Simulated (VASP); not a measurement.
# MnI2 in VASP: notebook

One slab, MnI2, is run at these levels: PBE; tasks: work function.

Program: VASP 6.6.1. These are calculated values, not measurements. Logs are shortened: lines on timing, memory, paths and dates and some standing lists are left out, and cuts for length are marked.

**1. The structure**

The cell holds a slab with vacuum, 6 atoms: a = 4.160 Å, b = 4.160 Å, c = 25.230 Å, α = 90.00°, β = 90.00°, γ = 120.00°.

**2. Work function, PBE, collinear spin, ferromagnetic start**

INCAR reads:

```
PREC = Accurate
ENCUT = 520
EDIFF = 1E-6
ISMEAR = -1
SIGMA = 0.05
LREAL = False
LASPH = True
NELM = 100
ALGO = Normal
ISIF = 2
LWAVE = False
LCHARG = False
ISPIN = 2
MAGMOM = 0 0 0 0 4 4
LORBIT = 11
LMAXMIX = 4
LDIPOL = True
IDIPOL = 3
DIPOL = 0.5 0.5 0.500
GGA = PE
EFIELD = 0.1
LVHAR = True
LVACPOTAV = True
```

KPOINTS reads:

```
Automatic mesh
0
Gamma
  7 7 1
```

POSCAR reads:

```
MnI2
1.0
    4.1600018707      0.0000000000      0.0000000000
   -2.0800009353      3.6026672998      0.0000000000
    0.0000000000      0.0000000000     25.2300000000
I Mn
4 2
Direct
    0.6666666667      0.3333333334      0.2972651605
    0.3333333333      0.6666666666      0.4324217202
    0.6666666667      0.3333333334      0.5675782798
    0.3333333333      0.6666666666      0.7027348395
    0.0000000000      0.0000000000      0.3648434403
    0.0000000000      0.0000000000      0.6351565597
```

Potentials or basis: VASP PAW PBE potentials, release 64 (I, Mn_pv).

Run with:

```console
$ cat potpaw_PBE.64/I/POTCAR potpaw_PBE.64/Mn_pv/POTCAR > POTCAR
$ mpirun -np 1 vasp_std > vasp.out
```

OUTCAR:

```text
PREC = Accurate
   ENCUT = 520
   EDIFF = 1E-6
   ISMEAR = -1
   LREAL = False
   LASPH = True
   NELM = 100
   ISIF = 2
   ISPIN = 2
   LORBIT = 11
   GGA = PE

 ion  position               nearest neighbor table
   1  0.667  0.333  0.297-   5 2.95   5 2.95   5 2.95
   2  0.333  0.667  0.432-   5 2.95   5 2.95   5 2.95
   3  0.667  0.333  0.568-   6 2.95   6 2.95   6 2.95
   4  0.333  0.667  0.703-   6 2.95   6 2.95   6 2.95
   5  0.000  0.000  0.365-   1 2.95   1 2.95   1 2.95   2 2.95   2 2.95   2 2.95
   6  0.000  0.000  0.635-   4 2.95   4 2.95   4 2.95   3 2.95   3 2.95   3 2.95

  LATTYP: Found a hexagonal cell.
 ALAT       =     4.1600018707
 C/A-ratio  =     6.0649011188

  Lattice vectors:

 A1 = (   4.1600018707,   0.0000000000,   0.0000000000)
 A2 = (  -2.0800009353,   3.6026672998,   0.0000000000)
 A3 = (   0.0000000000,   0.0000000000,  25.2300000000)

Analysis of symmetry for initial positions (statically):
=====================================================================
 Subroutine PRICEL returns:
 Original cell was already a primitive cell.

 Routine SETGRP: Setting up the symmetry group for a
 hexagonal supercell.

 Subroutine GETGRP returns: Found 12 space group operations
 (whereof 12 operations were pure point group operations)
 out of a pool of 24 trial point group operations.

The static configuration has the point symmetry D_3d.

Analysis of symmetry for dynamics (positions and initial velocities):
=====================================================================
 An external electric field (EFIELD) may reduce the allowed symmetry operations
 Subroutine PRICEL returns:
 Original cell was already a primitive cell.

 Routine SETGRP: Setting up the symmetry group for a
 hexagonal supercell.

 Subroutine GETGRP returns: Found  6 space group operations
 (whereof  6 operations were pure point group operations)
 out of a pool of 24 trial point group operations.

The dynamic configuration has the point symmetry C_3v.

Analysis of structural, dynamic, and magnetic symmetry:
=====================================================================
 Subroutine PRICEL returns:
 Original cell was already a primitive cell.

 Routine SETGRP: Setting up the symmetry group for a
 hexagonal supercell.

 Subroutine GETGRP returns: Found  6 space group operations
 (whereof  6 operations were pure point group operations)
 out of a pool of 24 trial point group operations.

The overall configuration has the point symmetry C_3v.

 Subroutine INISYM returns: Found  6 space group operations
 (whereof  6 operations are pure point group operations),
 and found     1 'primitive' translations

----------------------------------------------------------------------------------------

                                     Primitive cell

  volume of cell :     378.1246

  direct lattice vectors                    reciprocal lattice vectors
     4.160001871  0.000000000  0.000000000     0.240384507  0.138786060  0.000000000
    -2.080000935  3.602667300  0.000000000     0.000000000  0.277572120  0.000000000
     0.000000000  0.000000000 25.230000000     0.000000000  0.000000000  0.039635355

  length of vectors
     4.160001871  4.160001871 25.230000000     0.277572120  0.277572120  0.039635355

  position of ions in fractional coordinates (direct lattice)
     0.666666667  0.333333333  0.297265160
     0.333333333  0.666666667  0.432421720
     0.666666667  0.333333333  0.567578280
     0.333333333  0.666666667  0.702734840
     0.000000000  0.000000000  0.364843440
     0.000000000  0.000000000  0.635156560

  ion indices of the primitive-cell ions
   primitive index   ion index
                 1           1
                 2           2
                 3           3
                 4           4
                 5           5
                 6           6

----------------------------------------------------------------------------------------

 KPOINTS: Automatic mesh

Automatic generation of k-mesh.
 Grid dimensions read from file:
 generate k-points for:    7    7    1

 Generating k-lattice:

  Cartesian coordinates                     Fractional coordinates (reciprocal lattice)
     0.034340644  0.019826580  0.000000000     0.142857143  0.000000000  0.000000000
     0.000000000  0.039653160  0.000000000     0.000000000  0.142857143  0.000000000
     0.000000000  0.000000000  0.039635355     0.000000000  0.000000000  1.000000000

  Length of vectors
     0.039653160  0.039653160  0.039635355

  Shift w.r.t. Gamma in fractional coordinates (k-lattice)
     0.000000000  0.000000000  0.000000000

 Subroutine IBZKPT returns following result:
 ===========================================

 Found      8 irreducible k-points:

 Following reciprocal coordinates:
            Coordinates               Weight
  0.000000  0.000000  0.000000      1.000000
  0.142857  0.000000  0.000000      6.000000
  0.285714  0.000000  0.000000      6.000000
  0.428571 -0.000000  0.000000      6.000000
  0.142857  0.142857  0.000000      6.000000
  0.285714  0.142857  0.000000     12.000000
  0.428571  0.142857  0.000000      6.000000
  0.285714  0.285714  0.000000      6.000000
   k-points           NKPTS =      8   k-points in BZ     NKDIM =      8   number of bands    NBANDS=     36
   number of dos      NEDOS =    301   number of ions     NIONS =      6
   total plane-waves  NPLWV = 196608
   dimension x,y,z NGX =    32 NGY =   32 NGZ =  192
   dimension x,y,z NGXF=    64 NGYF=   64 NGZF=  384
   ions per type =               4   2
   NGX,Y,Z   is equivalent  to a cutoff of  12.79, 12.79, 12.65 a.u.
   NGXF,Y,Z  is equivalent  to a cutoff of  25.58, 25.58, 25.30 a.u.
 SYSTEM =  unknown system
   PREC   = accura    normal or accurate (medium, high low for compatibility)
   ISTART =      0    job   : 0-new  1-cont  2-samecut
   ICHARG =      2    charge: 1-file 2-atom 10-const
   ISPIN  =      2    spin polarized calculation?
   LNONCOLLINEAR =      F non collinear calculations
   LSORBIT =      F    spin-orbit coupling
   LASPH  =      T    aspherical Exc in radial PAW
   ENCUT  =  520.0 eV  38.22 Ry    6.18 a.u.   7.73  7.73 46.91*2*pi/ulx,y,z
   NELM   =    100;   NELMIN=  2; NELMDL= -5     # of ELM steps
   EDIFF  = 0.1E-05   stopping-criterion for ELM
   LREAL  =      F    real-space projection
   EDIFFG = 0.1E-04   stopping-criterion for IOM
   NSW    =      0    number of steps for IOM
   IBRION =     -1    ionic relax: 0-MD 1-quasi-New 2-CG
   NFREE  =      0    steps in history (QN), initial steepest desc. (CG)
   ISIF   =      2    stress and relaxation
   ISYM   =      2    0-nonsym 1-usesym 2-fastsym
   POTIM  = 0.5000    time-step for ionic-motion
   TEBEG  =    0.0;   TEEND  =   0.0 temperature during run
   PSTRESS=    0.0 pullay stress
   NELECT =      54.0000    total number of electrons
   NUPDOWN=      -1.0000    fix difference up-down
   EMIN   =  10.00;   EMAX   =-10.00  energy-range for DOS
   EFERMI =   0.00;   METHOD = LEGACY
   ISMEAR =    -1;   SIGMA  =   0.05  broadening in eV -4-tet -1-fermi 0-gaus
   EFERMI_NEDOS =   21; number of points for ismear=-14 and -15
   IALGO  =     38    algorithm
   IMIX   =      4    mixing-type and parameters
     AMIX     =   0.40;   BMIX     =  1.00
     AMIX_MAG =   1.60;   BMIX_MAG =  1.00
  volume/ion in A,a.u.               =      63.02       425.29
  Fermi-wavevector in a.u.,A,eV,Ry     =   0.855712  1.617062  9.962778  0.732244
  Thomas-Fermi vector in A             =   1.972503
   LORBIT       =     11    0 simple, 1 ext, 2 COOP (PROOUT), +10 PAW based schemes
   GGA     = PE    functional components
   LHFCALC =     F    Hartree Fock is set to
   AEXX    =    0.0000 exact exchange contribution
   IVDW    =     0    specifies the selected vdW correction
   LEPSILON=     F    determine dielectric tensor
   LRPA    =     F    only Hartree local field effects (RPA)
 spin polarized calculation
  energy-cutoff  :      520.00
  volume of cell :      378.12
 maximum number of plane-waves:     10227
 NGX is ok and might be reduce to    32
   NGX = 15   NGY = 15   NGZ = 93

 number of electron      54.0000001 magnetization       9.9999744

 dipolmoment           0.000000      0.000000      0.089558 electrons x Angstroem

 Free energy of the ion-electron system (eV)
  ---------------------------------------------------
  ext. energy  EPLUGINS =         0.00000000
  ---------------------------------------------------
  free energy    TOTEN  =       -26.69751950 eV

  energy without entropy =      -26.69751665  energy(sigma->0) =      -26.69751807

 E-fermi :  -0.0736     XC(G=0):  -5.0051

 val. band max:       -0.5980049463   @ k =   0.0000   0.0000   0.0000
 cond. band min:       0.4818155030   @ k =   0.4286  -0.0000   0.0000
 fundamental gap:      1.0798204493
 Fermi energy:        -0.0736321188

 spin component 1

 k-point     1 :       0.0000    0.0000    0.0000
  band No.  band energies     occupation
      1     -50.9262      1.00000
      2     -50.9262      1.00000
      3     -50.9150      1.00000
      4     -50.7834      1.00000
      5     -50.7834      1.00000
      6     -50.7722      1.00000
[... 28 lines left out ...]
     35       3.4130      0.00000
     36       3.5496      0.00000

 k-point     2 :       0.1429    0.0000    0.0000
  band No.  band energies     occupation
      1     -50.9264      1.00000
      2     -50.9262      1.00000
      3     -50.9149      1.00000
      4     -50.7836      1.00000
      5     -50.7835      1.00000
      6     -50.7722      1.00000
[... 28 lines left out ...]
     35       4.0221      0.00000
     36       4.2013      0.00000
[... 193 lines left out ...]
     35       4.2989      0.00000
     36       4.6700      0.00000

 k-point     8 :       0.2857    0.2857    0.0000
  band No.  band energies     occupation
      1     -50.9270      1.00000
      2     -50.9267      1.00000
      3     -50.9148      1.00000
      4     -50.7842      1.00000
      5     -50.7840      1.00000
      6     -50.7721      1.00000
[... 28 lines left out ...]
     35       4.5062      0.00000
     36       4.7927      0.00000
 Fermi energy:        -0.0736321188

 spin component 2

 k-point     1 :       0.0000    0.0000    0.0000
  band No.  band energies     occupation
      1     -46.2372      1.00000
      2     -46.2372      1.00000
      3     -46.2248      1.00000
      4     -46.0942      1.00000
      5     -46.0942      1.00000
      6     -46.0818      1.00000
[... 28 lines left out ...]
     35       3.8536      0.00000
     36       3.9683      0.00000

 k-point     2 :       0.1429    0.0000    0.0000
  band No.  band energies     occupation
      1     -46.2375      1.00000
      2     -46.2373      1.00000
      3     -46.2247      1.00000
      4     -46.0945      1.00000
      5     -46.0943      1.00000
      6     -46.0817      1.00000
[... 28 lines left out ...]
     35       4.4860      0.00000
     36       4.6288      0.00000
[... 193 lines left out ...]
     35       4.6379      0.00000
     36       5.0837      0.00000

 k-point     8 :       0.2857    0.2857    0.0000
  band No.  band energies     occupation
      1     -46.2384      1.00000
      2     -46.2380      1.00000
      3     -46.2245      1.00000
      4     -46.0954      1.00000
      5     -46.0950      1.00000
      6     -46.0815      1.00000
[... 28 lines left out ...]
     35       4.9677      0.00000
     36       5.2401      0.00000

------------------------ aborting loop because EDIFF is reached ----------------------------------------

  FORCE on cell =-STRESS in cart. coord.  units (eV):
  Direction    XX          YY          ZZ          XY          YZ          ZX
  --------------------------------------------------------------------------------------
  -------------------------------------------------------------------------------------
  Total       -0.6995940     -0.6995940     -1.2066007     -0.0000000      0.0000000      0.0000000
  in kB       -2.9642971     -2.9642971     -5.1125696     -0.0000000      0.0000000      0.0000000
  external PRESSURE =      -3.6803879 kB  Pullay stress =       0.0000000 kB

 VOLUME and BASIS-vectors are now :
 -----------------------------------------------------------------------------
  energy-cutoff  :      520.00
  volume of cell :      378.12
      direct lattice vectors                 reciprocal lattice vectors
     4.160001871  0.000000000  0.000000000     0.240384507  0.138786060  0.000000000
    -2.080000935  3.602667300  0.000000000     0.000000000  0.277572120  0.000000000
     0.000000000  0.000000000 25.230000000     0.000000000  0.000000000  0.039635355

 POSITION                                       TOTAL-FORCE (eV/Angst)
 -----------------------------------------------------------------------------------
      2.08000      1.20089      7.50000         0.000000      0.000000      0.270152
      0.00000      2.40178     10.91000        -0.000000     -0.000000     -0.365228
      2.08000      1.20089     14.32000         0.000000     -0.000000      0.396726
      0.00000      2.40178     17.73000        -0.000000     -0.000000     -0.237504
      0.00000      0.00000      9.20500         0.000000      0.000000     -0.047044
      0.00000      0.00000     16.02500        -0.000000      0.000000     -0.017102
 -----------------------------------------------------------------------------------
    total drift:                               -0.000000      0.000000      0.000019

  FREE ENERGIE OF THE ION-ELECTRON SYSTEM (eV)
  ---------------------------------------------------
  free  energy   TOTEN  =       -26.6975195015 eV

  energy  without entropy=      -26.6975166482  energy(sigma->0) =      -26.69751807

 vacuum level on the upper side and lower side of the slab         4.400         5.379

 total charge

# of ion       s       p       d       tot
------------------------------------------
    1        1.509   2.777   0.016   4.303
    2        1.510   2.779   0.017   4.306
    3        1.511   2.776   0.017   4.304
    4        1.509   2.780   0.016   4.305
    5        0.202   6.130   4.904  11.236
    6        0.202   6.130   4.904  11.236
--------------------------------------------------
tot          6.444  23.372   9.874  39.690

 magnetization (x)

# of ion       s       p       d       tot
------------------------------------------
    1        0.008   0.083   0.004   0.096
    2        0.009   0.082   0.005   0.095
    3        0.009   0.084   0.004   0.097
    4        0.009   0.081   0.004   0.094
    5        0.039   0.026   4.327   4.391
    6        0.039   0.026   4.327   4.391
--------------------------------------------------
tot          0.112   0.381   8.671   9.164
```

It took 7 min on 1 thread of Intel Xeon 6975P-C (Granite Rapids), shared host; peak memory 0.7 GiB.

Results:

```yaml
Free_energy: -26.6975 eV
Largest_force: 0.397 eV/Å
Band_gap_on_the_k_mesh: 1.08 eV, indirect (least direct gap 1.27 eV)
Net_moment: 10.00 μB per cell
Site_moments: I +0.10, +0.09; Mn +4.39 μB
Valence_electrons_inside_the_program's_atomic_spheres: I 4.30, 4.31; Mn 11.24
Ionisation_potential_of_the_upper_face: 5.00 eV
```

Forces on the atoms (eV/Å):
```
I    0.000  0.000  0.270
I    0.000  0.000 -0.365
I    0.000  0.000  0.397
I    0.000  0.000 -0.238
Mn   0.000  0.000 -0.047
Mn   0.000  0.000 -0.017
```

Caveat: spin-orbit coupling is left out, which moves the levels of the heavy elements; the cell's inner coordinates are idealised or old, which leaves forces on the atoms. Expect the measured gap to be larger: semilocal functionals such as PBE lack the derivative discontinuity.

[end of part 1 of 2]
